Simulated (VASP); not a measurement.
A run of VASP 6.6.1:

INCAR

```
SYSTEM = CeAs2Rh2
PREC = Accurate
ENCUT = 520
EDIFF = 1E-6
ISMEAR = -1
SIGMA = 0.05
LREAL = .FALSE.
LASPH = .TRUE.
NELM = 120
ALGO = Normal
ISIF = 2
LWAVE = .FALSE.
LCHARG = .TRUE.
ISPIN = 2
MAGMOM = 2.5 2.5 2.1 2.1 2.1 2.1 0 0 0 0
LORBIT = 11
LMAXMIX = 6
GGA = PE
LELF = .TRUE.
LVHAR = .TRUE.
```

File KPOINTS:

```
regular mesh
0
G
  6 6 3
  0 0 0
```

The input POSCAR:

```
CeAs2Rh2
1.0
    4.2956988500      0.0000000000      0.0000000000
    0.0000000000      4.2956988500      0.0000000000
    0.0000000000      0.0000000000      9.8758447800
Ce Rh As
2 4 4
Direct
    0.5000000000      0.0000000000      0.7458656500
    0.0000000000      0.5000000000      0.2541343500
    0.5000000000      0.0000000000      0.3817184900
    0.0000000000      0.5000000000      0.6182815100
    0.5000000000      0.5000000000      0.0000000000
    0.0000000000      0.0000000000      0.0000000000
    0.5000000000      0.0000000000      0.1367605500
    0.0000000000      0.5000000000      0.8632394500
    0.5000000000      0.5000000000      0.5000000000
    0.0000000000      0.0000000000      0.5000000000
```

Potentials or basis: VASP PAW PBE potentials, release 64 (Ce, Rh_pv, As).

Launch:

```sh
$ cat potpaw_PBE.64/Ce/POTCAR potpaw_PBE.64/Rh_pv/POTCAR potpaw_PBE.64/As/POTCAR > POTCAR
$ mpirun -np 1 vasp_std > vasp.out
```

Hardware: 1 thread of Intel(R) Xeon(R) 6975P-C (Granite Rapids), with other jobs on the host.

Problem. Estimate the wall time of this run.

Solution. Run time: 11 min on 1 thread of Intel(R) Xeon(R) 6975P-C (Granite Rapids) (shared host), peak memory 0.57 GiB. Counts: scf iterations 32, k points 20.
